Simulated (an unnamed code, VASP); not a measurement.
# Cross-check of WS2 (Tungstenite) between VASP and the unnamed code

Aim: how closely do two programs agree when they are given the same cell, functional and k mesh? The cell is taken from a series of runs on this material, whose earlier steps may have relaxed, scaled, displaced or heated it; both programs get it as it stands.

Program: the unnamed code. Level of theory: plane waves, with VASP 6.6.1 beside it; r2SCAN with D4 and r2SCAN. Results are calculated unless marked as measured.

## 1. Set-up

Symmetry: P6_3/mmc, No. 194, hexagonal system. The conventional cell has a = 3.180 Å, b = 3.180 Å, c = 13.100 Å, α = 90.00°, β = 90.00°, γ = 120.00°. Nearest to W lie 6 S at 2.41 Å. Nearest to S lie 3 W at 2.41 Å. Farther neighbours and most contacts between anions are not listed.

As a file:

```xyz
6
Lattice="3.1800 0.0000 0.0000 -1.5900 2.7540 0.0000 0.0000 0.0000 13.1000" Properties=species:S:1:pos:R:3 pbc="T T T"
W     0.0000    1.8360    2.9750
W     1.5900    0.9180    9.5250
S     0.0000    1.8360    7.9625
S     1.5900    0.9180    1.4125
S     0.0000    1.8360   11.0875
S     1.5900    0.9180    4.5375
```

## 2. VASP: single point, r2SCAN with D4

A single point takes one fixed geometry, so differences don't come from the geometry; what else differs is listed under the comparison.

Lines of VASP's logs that name or quote its potential files are left out.

Input file INCAR:

```
SYSTEM = WS2
PREC = Accurate
ENCUT = 660
EDIFF = 1E-06
NELM = 120
ISMEAR = 0
SIGMA = 0.01
LREAL = .FALSE.
ALGO = Normal
METAGGA = R2SCAN
IVDW = 13
VDW_S6 = 1
VDW_S8 = 0.6018749
VDW_A1 = 0.51559235
VDW_A2 = 5.77342911
LASPH = .TRUE.
NBANDS = 24
LORBIT = 11
LWAVE = .FALSE.
LCHARG = .FALSE.
ISIF = 2
GGA_COMPAT = .FALSE.
EFERMI = MIDGAP
LMIXTAU = .TRUE.
KPAR = 2
```

Input file POSCAR:

```
WS2
1.0
    3.1800000000      0.0000000000      0.0000000000
   -1.5900000000      2.7539607840      0.0000000000
    0.0000000000      0.0000000000     13.1000000000
W S
2 4
Direct
    0.3333333332      0.6666666668      0.2270992366
    0.6666666666      0.3333333334      0.7270992366
    0.3333333332      0.6666666668      0.6078244274
    0.6666666666      0.3333333334      0.1078244274
    0.3333333332      0.6666666668      0.8463740458
    0.6666666666      0.3333333334      0.3463740457
```

Input file KPOINTS:

```
Automatic mesh
0
Gamma
12 12 2
0 0 0
```

The projector-augmented-wave data sets are W and S (PBE family, release 64).

The run is started by

```
> mpirun -np 2 vasp_std
```

Numbers of over 12 decimals in the logs are rounded to 6 here.

The log of the run:

```text
[banner, memory and clock lines left out]
running    2 mpi-ranks, on    1 nodes
 distrk:  each k-point on    1 cores,    2 groups
 distr:  one band on    1 cores,    1 groups

 POSCAR found type information on POSCAR W S
 POSCAR found :  2 types and       6 ions
|                                                                             |
|               ----> ADVICE to this user running VASP <----                  |
|                                                                             |
|     You enforced a specific xc type in the INCAR file but a different       |
|     [... a line on the potential file left out ...]
|     I HOPE YOU KNOW WHAT YOU ARE DOING!                                     |
|                                                                             |

 LDA part: xc-table for (None), standard interpolation
 POSCAR, INCAR and KPOINTS ok, starting setup
 FFT: planning ... GRIDC
 FFT: planning ... GRID_SOFT
 FFT: planning ... GRID
 WAVECAR not read
 entering main loop
       N       E                     dE             d eps       ncg     rms          rms(c)
DAV:   1     0.139242628481E+03    0.13924E+03   -0.18961E+04  1824   0.164E+03
DAV:   2    -0.127257708386E+03   -0.26650E+03   -0.25687E+03  2472   0.327E+02
DAV:   3    -0.146783218932E+03   -0.19526E+02   -0.19368E+02  2472   0.812E+01
DAV:   4    -0.147204854429E+03   -0.42164E+00   -0.42042E+00  2488   0.135E+01
DAV:   5    -0.147214951433E+03   -0.10097E-01   -0.10092E-01  2480   0.194E+00    0.362E+01
DAV:   6    -0.145637583526E+03    0.15774E+01   -0.12159E+01  2560   0.180E+01    0.195E+01
DAV:   7    -0.141360266704E+03    0.42773E+01   -0.44249E+00  2480   0.133E+01    0.102E+01
DAV:   8    -0.141301518918E+03    0.58748E-01   -0.69862E-01  2568   0.584E+00    0.660E-01
DAV:   9    -0.140603388142E+03    0.69813E+00   -0.16421E-01  2240   0.282E+00    0.559E-01
DAV:  10    -0.140402262708E+03    0.20113E+00   -0.10322E-01  2064   0.289E+00    0.471E-01
DAV:  11    -0.140306393152E+03    0.95870E-01   -0.52643E-02  2136   0.179E+00    0.448E-01
DAV:  12    -0.140404369014E+03   -0.97976E-01   -0.12014E-01  1968   0.300E+00    0.312E-01
DAV:  13    -0.140353433628E+03    0.50935E-01   -0.14955E-02  2168   0.106E+00    0.254E-01
DAV:  14    -0.140355110657E+03   -0.16770E-02   -0.77109E-03  2224   0.826E-01    0.121E-01
DAV:  15    -0.140355609563E+03   -0.49891E-03   -0.48932E-04  2232   0.186E-01    0.116E-01
DAV:  16    -0.140357275517E+03   -0.16660E-02   -0.87662E-04  2048   0.241E-01    0.211E-02
DAV:  17    -0.140357383241E+03   -0.10772E-03   -0.27246E-04  2032   0.168E-01    0.189E-02
DAV:  18    -0.140357433145E+03   -0.49904E-04   -0.13895E-05  2296   0.307E-02    0.133E-02
DAV:  19    -0.140357421913E+03    0.11232E-04   -0.23858E-05  2152   0.355E-02    0.783E-03
DAV:  20    -0.140357450034E+03   -0.28121E-04   -0.13214E-05  2024   0.411E-02    0.948E-03
DAV:  21    -0.140357454007E+03   -0.39737E-05   -0.63774E-06  2008   0.263E-02    0.566E-03
DAV:  22    -0.140357454336E+03   -0.32830E-06   -0.10434E-07  1200   0.282E-03
   1 F= -.14124322E+03 E0= -.14124322E+03  d E =0.000000E+00
```

Parts of OUTCAR (step 2):

```text
ion  position               nearest neighbor table
   1  0.333  0.667  0.227-   6 2.41   6 2.41   6 2.41   4 2.41   4 2.41   4 2.41
   2  0.667  0.333  0.727-   3 2.41   5 2.41   3 2.41   5 2.41   3 2.41   5 2.41
   3  0.333  0.667  0.608-   2 2.41   2 2.41   2 2.41
   4  0.667  0.333  0.108-   1 2.41   1 2.41   1 2.41
   5  0.333  0.667  0.846-   2 2.41   2 2.41   2 2.41
   6  0.667  0.333  0.346-   1 2.41   1 2.41   1 2.41

  LATTYP: Found a hexagonal cell.
 ALAT       =     3.1800000000
 C/A-ratio  =     4.1194968553

 Subroutine GETGRP returns: Found 24 space group operations
 (whereof  6 operations were pure point group operations)

The static configuration has the point symmetry C_3v.
 The point group associated with its full space group is D_6h.

 Found     38 irreducible k-points:

   k-points           NKPTS =     38   k-points in BZ     NKDIM =     38   number of bands    NBANDS=     24

   dimension x,y,z NGX =    28 NGY =   28 NGZ =  112
   dimension x,y,z NGXF=    56 NGYF=   56 NGZF=  224

   ENCUT  =  660.0 eV  48.51 Ry    6.96 a.u.   6.66  6.66 27.44*2*pi/ulx,y,z

   NELECT =      36.0000    total number of electrons

 k-points in reciprocal lattice and weights: Automatic mesh
   0.00000000  0.00000000  0.00000000       0.003
   0.08333333  0.00000000  0.00000000       0.021
   0.16666667 -0.00000000  0.00000000       0.021
   0.25000000 -0.00000000  0.00000000       0.021
   0.33333333  0.00000000  0.00000000       0.021
   0.41666667 -0.00000000  0.00000000       0.021
   0.50000000 -0.00000000  0.00000000       0.010
   0.08333333  0.08333333  0.00000000       0.021
   0.16666667  0.08333333  0.00000000       0.042
[...]
0.33333333  0.25000000  0.50000000       0.042
   0.33333333  0.33333333  0.50000000       0.007

 average (electrostatic) potential at core
       1 -46.5796       2 -46.5796       3 -89.6240       4 -89.6240       5 -89.6240
       6 -89.6240

 E-fermi :   5.9257

 k-point     1 :       0.0000    0.0000    0.0000
  band No.  band energies     occupation
    ...
     14       2.9941      2.00000
     15       2.9941      2.00000
     16       3.3727      2.00000
     17       4.3286      2.00000
     18       5.2267      2.00000
     19       7.8102      0.00000
     20       7.8103      0.00000
     21       7.8168      0.00000
     22       7.8168      0.00000
     23       7.9216      0.00000
    ...

 k-point     2 :       0.0833    0.0000    0.0000
  band No.  band energies     occupation
    ...
     14       2.8108      2.00000
     15       3.0505      2.00000
     16       3.6615      2.00000
     17       4.3197      2.00000
     18       5.0537      2.00000
     19       7.6600      0.00000
     20       7.7163      0.00000
     21       7.7664      0.00000
     22       7.8055      0.00000
     23       7.8078      0.00000
    ...

 k-point     3 :       0.1667   -0.0000    0.0000
  band No.  band energies     occupation
    ...
     14       2.3804      2.00000
     15       2.9937      2.00000
     16       3.6478      2.00000
     17       4.1969      2.00000
     18       4.5372      2.00000
     19       7.0993      0.00000
     20       7.5658      0.00000
     21       7.6550      0.00000
     22       7.6733      0.00000
     23       7.6948      0.00000
    ...

  DFT-D4 for vdW energy calculation

  Edisp (eV):   -0.88577

  Total      -1.31424    -1.31424    -1.55075     0.00000     0.00000    -0.00000
  in kB     -18.35392   -18.35392   -21.65692     0.00000     0.00000    -0.00000
  external pressure =      -19.45 kB  Pullay stress =        0.00 kB

  energy-cutoff  :      660.00
  volume of cell :      114.72
      direct lattice vectors                 reciprocal lattice vectors
     3.180000000  0.000000000  0.000000000     0.314465409  0.181556688  0.000000000
    -1.590000000  2.753960784  0.000000000     0.000000000  0.363113377  0.000000000
     0.000000000  0.000000000 13.100000000     0.000000000  0.000000000  0.076335878

 POSITION                                       TOTAL-FORCE (eV/Angst)
 -----------------------------------------------------------------------------------
     -0.00000      1.83597      2.97500         0.000000     -0.000000      0.000000
      1.59000      0.91799      9.52500        -0.000000      0.000000      0.000000
     -0.00000      1.83597      7.96250         0.000000      0.000000      0.105628
      1.59000      0.91799      1.41250        -0.000000     -0.000000      0.105628
     -0.00000      1.83597     11.08750         0.000000      0.000000     -0.105628
      1.59000      0.91799      4.53750        -0.000000      0.000000     -0.105628
 -----------------------------------------------------------------------------------
    total drift:                                0.000001     -0.000000     -0.000018

  FREE ENERGIE OF THE ION-ELECTRON SYSTEM (eV)
  ---------------------------------------------------
  free  energy   TOTEN  =      -141.2432213316 eV

  energy  without entropy=     -141.2432213316  energy(sigma->0) =     -141.24322133

 total charge
# of ion       s       p       d       tot
------------------------------------------
    1        0.541   0.713   4.240   5.494
    2        0.541   0.713   4.240   5.494
    3        1.351   2.382   0.000   3.733
    4        1.351   2.382   0.000   3.733
    5        1.351   2.382   0.000   3.733
    6        1.351   2.382   0.000   3.733
--------------------------------------------------
tot          6.486  10.955   8.479  25.920

[... 3 further parts left out ...]
```

The run ends at a pressure of -1.95 GPa, with forces up to 0.11 eV/Å.

## 3. The unnamed code: single point, r2SCAN with D4

Unnamed-code runs on PAW files that the input asks for by source.

The same cell, functional and mesh now go to the unnamed code, which takes its cutoff from its data sets.

Input file input.yaml:

```yaml
crystal:
  lattice:
    - [3.18, 0.0, 0.0]
    - [-1.59, 2.753960784, 0.0]
    - [0.0, 0.0, 13.1]
  atoms:
    - { symbol: W, position: [0.3333333333, 0.6666666667, 0.2270992366] }
    - { symbol: W, position: [0.6666666667, 0.3333333333, 0.7270992366] }
    - { symbol: S, position: [0.3333333333, 0.6666666667, 0.6078244275] }
    - { symbol: S, position: [0.6666666667, 0.3333333333, 0.1078244275] }
    - { symbol: S, position: [0.3333333333, 0.6666666667, 0.8463740458] }
    - { symbol: S, position: [0.6666666667, 0.3333333333, 0.3463740458] }
kpoints:
  mp_grid: { grid: [12, 12, 2] }
hamiltonian:
  xc: r2scan
  pseudopotentials: { kind: paw, source: dft }
  dispersion: d4
scf:
  occupations: { method: fixed }
  n_extra_bands: 6
  convergence: { dr2_threshold: 1.0e-09 }
output:
  eigenvalues: true
  forces: true
  stress: true
```

The run is started by

```
> dft run input.yaml --threads 16 --pin off --max-ram 73728MiB --backend cpu --events-out ev --progress --plain --runs-dir out
```

The log of the run:

```text
Warning: output.stress: scf.convergence.dr2_threshold = 1e-9 eV is looser than the 6e-10 eV advised for a printed stress (1e-10 eV for each atom of the cell: 6). What an SCF threshold leaves in a stress goes as its square root, and in the free energy as the threshold itself, and one threshold admits the most on a small cell: [figures from the program's tests cut] Set scf.convergence.dr2_threshold to 6e-10 eV or tighter. The threshold is an SCF's pass mark: one that does not reach it within its budget of iterations ends unconverged, or closes short of it on a stop that the run arms, and scf.convergence.dr2_threshold's page says what that costs each kind of run
scf.n_extra_bands = 6 over 40 filled bands (N_el = 80.0): the run solves 46 bands
Engine: dft, aarch64-unknown-linux-gnu
Pseudopotentials: kind: paw
Pseudopotential: W, paw, valence charge 28, recommended cutoff 950 eV (meta_gga), W.paw
Pseudopotential: S, paw, valence charge 6, recommended cutoff 510 eV (normal), S.paw
Functional definition: r2SCAN
  parameter k0 = 0.174
  parameter k1 = 0.065
  parameter a1 = 4.9479
  exchange = r2scan_x(k0 = k0, k1 = k1, a1 = a1)
  correlation = r2scan_c
Crystal: 6 atoms, lattice volume = 114.724 Å³
Basis set: ecut = 950 eV, 7523 PW (Γ), exchange–correlation on 144×144×600 points (64 copies of the dense FFT grid, shifted against one another)
Bands: 46, of which v1, the nominal top of the filled ones, is band 40 counted from 1 (39 counted from 0)
Symmetry: 24 space group operations
Space group: P63/mmc (ITA 194), of the structure as read, at distance tolerance 4.9e-5 Å
k-points: 38 of 288
Non-local potential: W, projectors of the file, l = 0: 3, l = 1: 3, l = 2: 2, l = 3: 3
Non-local potential: S, projectors of the file, l = 0: 2, l = 1: 2, l = 2: 2
PAW form: soft (Blöchl's): semilocal exchange-correlation on the pseudo side does not see the compensation charge
PAW frozen core: W, regenerated for the run's functional (the file was generated under x = pbe(κ = 0.804, μ = 0.219515), c = pbe(β = 0.066725))
PAW frozen core: S, regenerated for the run's functional (the file was generated under x = pbe(κ = 0.804, μ = 0.219515), c = pbe(β = 0.066725))
PAW one-centre angular grid: W, 974 points (default); XC on 224 Gauss nodes
PAW one-centre angular grid: S, 302 points (default); XC on 160 Gauss nodes
Initial density: superposition of atomic densities (chi_scale 0.1, normalization cell, long waves kept (reshape's long-wave potential 0.05 eV rms))
Initial wavefunctions: pseudopotential atomic-orbital guess
Functional: x = r2scan, c = r2scan; τ floored in thin density (d = 2e-4 eV/Å³)
SCF iter   1: F=—  HF=-39414.182836 eV  |F-HF|=—  |Δ(HF+E_count)|=         —  Δρ=3.92e-2  dr2=3.05e0  dr2_τ=2.09e-1  ethr=3.10e-3  ⟨swp⟩=5.6  Hψ=6534  notcnv=0  defer=99
preconditioner: auto → Resta (q_TF=auto, 2.569 Å⁻¹)  ε∞=6.5  [insulator: Δε(μ)=0.999 eV  Ē_g=8.837 eV  n_scr=40 (ndim 8)  ℏωp=20.8 eV  f_vac=0.100  ε∞_Penn≈6.5]
SCF iter   2: F=—  HF=-39413.988645 eV  |F-HF|=—  |Δ(HF+E_count)|=   1.94e-1  Δρ=2.46e-2  dr2=9.01e-1  dr2_τ=2.98e-2  ethr=3.10e-3  ⟨swp⟩=2.5  Hψ=2356  notcnv=0  defer=123
SCF iter   3: F=—  HF=-39413.925353 eV  |F-HF|=—  |Δ(HF+E_count)|=   6.33e-2  Δρ=9.29e-3  dr2=2.17e-1  dr2_τ=5.84e-2  ethr=1.13e-3  ⟨swp⟩=4.2  Hψ=3945  notcnv=0  defer=138
SCF iter   4: F=—  HF=-39413.890284 eV  |F-HF|=—  |Δ(HF+E_count)|=   3.51e-2  Δρ=3.37e-3  dr2=1.42e-2  dr2_τ=9.39e-4  ethr=2.71e-4  ⟨swp⟩=4.0  Hψ=3373  notcnv=0  defer=146
SCF iter   5: F=—  HF=-39413.892492 eV  |F-HF|=—  |Δ(HF+E_count)|=   2.21e-3  Δρ=1.11e-3  dr2=2.01e-3  dr2_τ=5.69e-4  ethr=1.77e-5  ⟨swp⟩=3.6  Hψ=3372  notcnv=0  defer=150
SCF iter   6: F=—  HF=-39413.891984 eV  |F-HF|=—  |Δ(HF+E_count)|=   5.08e-4  Δρ=5.12e-4  dr2=3.42e-4  dr2_τ=4.07e-5  ethr=2.51e-6  ⟨swp⟩=2.0  Hψ=2984  notcnv=0  defer=150
SCF iter   7: F=—  HF=-39413.892066 eV  |F-HF|=—  |Δ(HF+E_count)|=   8.24e-5  Δρ=2.42e-4  dr2=7.98e-5  dr2_τ=1.47e-5  ethr=4.28e-7  ⟨swp⟩=3.7  Hψ=3687  notcnv=0  defer=146
SCF iter   8: F=—  HF=-39413.892055 eV  |F-HF|=—  |Δ(HF+E_count)|=   1.14e-5  Δρ=4.51e-5  dr2=2.56e-6  dr2_τ=1.62e-7  ethr=9.98e-8  ⟨swp⟩=2.0  Hψ=2374  notcnv=0  defer=141
SCF iter   9: F=—  HF=-39413.892027 eV  |F-HF|=—  |Δ(HF+E_count)|=   2.72e-5  Δρ=6.54e-6  dr2=5.84e-8  dr2_τ=3.04e-8  ethr=3.20e-9  ⟨swp⟩=2.0  Hψ=3127  notcnv=0  defer=95
SCF iter  10: F=—  HF=-39413.892028 eV  |F-HF|=—  |Δ(HF+E_count)|=   4.02e-8  Δρ=1.30e-6  dr2=3.59e-9  dr2_τ=2.42e-10  ethr=7.30e-11  ⟨swp⟩=2.1  Hψ=3216  notcnv=0  defer=94
SCF iter  11: F=-39413.892028 eV  HF=-39413.892028 eV  |F-HF|=8.73e-11  |Δ(HF+E_count)|=  7.64e-10  Δρ=4.11e-7  dr2=2.82e-10  dr2_τ=5.40e-11  ethr=1.25e-12  ⟨swp⟩=14.8  Hψ=10512  notcnv=0
SCF 1 converged in 11 iterations: F = -39413.892028 eV  dr2 = 2.82e-10
  greatest PAW one-centre occupation: 0.999 electrons in one spin orbital (limit 2), on the W atom at site 1 (counted from 0), in its partial waves of l = 0
SCF converged after 11 iterations
Free energy (F): -39413.892028 eV
Harris-Foulkes:  -39413.892028 eV  (|F-HF|=8.73e-11)
Internal energy: -39413.892028 eV  (E = F + TS)
E sigma→0 (E₀):  -39413.892028 eV
Fermi energy:    11.653202 eV
--- Per-component energies (eV) ---
  E_band       = -893.321609
  E_kinetic    = 1974.407407
  E_local      = -29569.876196  (includes V_loc(G=0)·N_el)
  E_nonlocal   = 3545.323610
  E_hartree    = 11046.081847
  E_xc         = -828.416955
  E_vxc        = -1072.833052  (∫ρ·V_xc dr)
  E_paw        = -17577.746386  (= ΣΔE_a)
  E_vpaw       = 2071.526667  (= ΣTr[D̂ρ^β])
  E_aug_tail   = -0.000115  (compensation charges beyond the density's cutoff)
  E_vtau       = 65.964667  (kinetic-family band-sum trace: ∫τ·v_τ [+ j·A + Jᵃ·Aᵃ] dr)
  E_ewald      = -8001.311664
  E_disp       = -0.886548  (pairwise vdW)
  E_core_change = -1.467027  (= ΣΔE_core)
  E_smearing   = -0.000000  (= −TS)
  E_closure    = 0.000000  (closes the sum)
  Σ components = -39413.892028   (vs F -39413.892028, Δ=0.00e0)
--- Forces (eV/Å), atoms counted from 1 ---
  atom   1  W     -0.00000000    -0.00000000     0.00000000
  atom   2  W      0.00000000     0.00000000     0.00000000
  atom   3  S     -0.00000000     0.00000000     0.03627706
  atom   4  S      0.00000000    -0.00000000     0.03627706
  atom   5  S     -0.00000000     0.00000000    -0.03627706
  atom   6  S      0.00000000    -0.00000000    -0.03627706
  max |Σ_I F_I| component: 8.33e-17 eV/Å
--- Stress (GPa, compression-positive) ---
       -1.050380       0.000000      -0.000000
        0.000000      -1.050380       0.000000
       -0.000000       0.000000      -1.555708
  P = ⅓ Tr σ = -1.2188 GPa (-12.188 kbar)
--- Band table (eV; the first three rows and the last of 38) ---
  k-point 0: bands = [... 36 lower, 9.3946, 9.7600, 10.7422, 11.6532, 14.2246, 14.2246, 14.2297, 14.2297, ... 2 higher]
  k-point 1: bands = [... 36 lower, 9.3839, 9.3839, 11.3433, 11.3433, 14.2247, 14.2247, 14.2247, 14.2247, ... 2 higher]
  k-point 2: bands = [... 36 lower, 9.4482, 10.0542, 10.7339, 11.4787, 14.0706, 14.1334, 14.1823, 14.2174, ... 2 higher]
  k-point 37: bands = [... 36 lower, 8.6184, 8.6184, 11.1210, 11.1210, 13.0644, 13.0644, 14.6707, 14.6707, ... 2 higher]
```

Elapsed: 5.9 s, on 16 threads of Arm Neoverse V2, shared host; peak memory 2.8 GiB.

In the SCF lines HF is the Harris–Foulkes energy and dr2 the Hartree energy of the density residual, in eV; the loop may stop once dr2 is under the threshold and the program's other checks hold. Hψ counts applications of the Hamiltonian.

The run ends at a pressure of -1.22 GPa, with forces up to 0.036 eV/Å.

## 4. Comparison

Known differences besides the potentials themselves: VASP keeps PBE cores, the unnamed code makes them for the functional; fixed occupations in the unnamed code, narrow Gaussian smearing in VASP; the data sets hold 80 valence electrons in the unnamed code (on PAW files that the input asks for by source) and 36 in VASP; the cutoff is 950 eV in the unnamed code and 660 eV in VASP. Total energies have different zeros and are not compared.

The two programs side by side:

| quantity | unnamed code | VASP | difference |
| --- | --- | --- | --- |
| pressure (GPa) | -1.22 | -1.95 | +0.73 |
| gap on the k mesh (eV) | 1.385 | 1.398 | -0.013 |

Forces (eV/Å; atoms numbered as in POSCAR):

| atom | unnamed code x, y, z | VASP x, y, z |
| --- | --- | --- |
| W1 | 0.000, 0.000, 0.000 | 0.000, 0.000, 0.000 |
| W2 | 0.000, 0.000, 0.000 | 0.000, 0.000, 0.000 |
| S3 | 0.000, 0.000, 0.036 | 0.000, 0.000, 0.106 |
| S4 | 0.000, 0.000, 0.036 | 0.000, 0.000, 0.106 |
| S5 | 0.000, 0.000, -0.036 | 0.000, 0.000, -0.106 |
| S6 | 0.000, 0.000, -0.036 | 0.000, 0.000, -0.106 |

The forces differ by 33 meV/Å r.m.s., where the r.m.s. force is 0.017 eV/Å in the unnamed code and 0.050 eV/Å in VASP: the atoms lie near their places of rest in the unnamed code, so a percentage would say little (all taken over all components). A gap on the mesh is an upper bound, since the band edges may lie between its points; neither run holds spin-orbit coupling, which can move the band edges of a compound of W.

## 5. What the set-up changes

Further runs change the set-up of one program: the unnamed code's method, potentials or start, or VASP's data sets, cutoff or form of LDA. The table gives the unnamed code less VASP for each quantity, since a change that brings one quantity closer may part another.

| run | r.m.s. force difference (meV/Å) | pressure (GPa) | gap on the k mesh (eV) |
| --- | --- | --- | --- |
| as above | 33 | 0.73 | -0.013 |
| VASP with the data sets W_sv and S and a cutoff of 550 eV | 4.8 | -0.11 | -0.0075 |

(Part 1 of 2 ends here.)

[Lines on the potential files, build, host, timing and source positions are cut from VASP's logs without a mark.]

[Logs are printed without paths, hosts, clocks, repeated set-up lines and the standing remarks that a program may print on its own settings, such as how far it seeks lower states.]

[Hosts, paths, dates, database ids (printed as entryN), source tags and the programs' standing remarks are cut or masked in the printed files.]

[VASP runs that did not converge can be left out without a line of their own.]
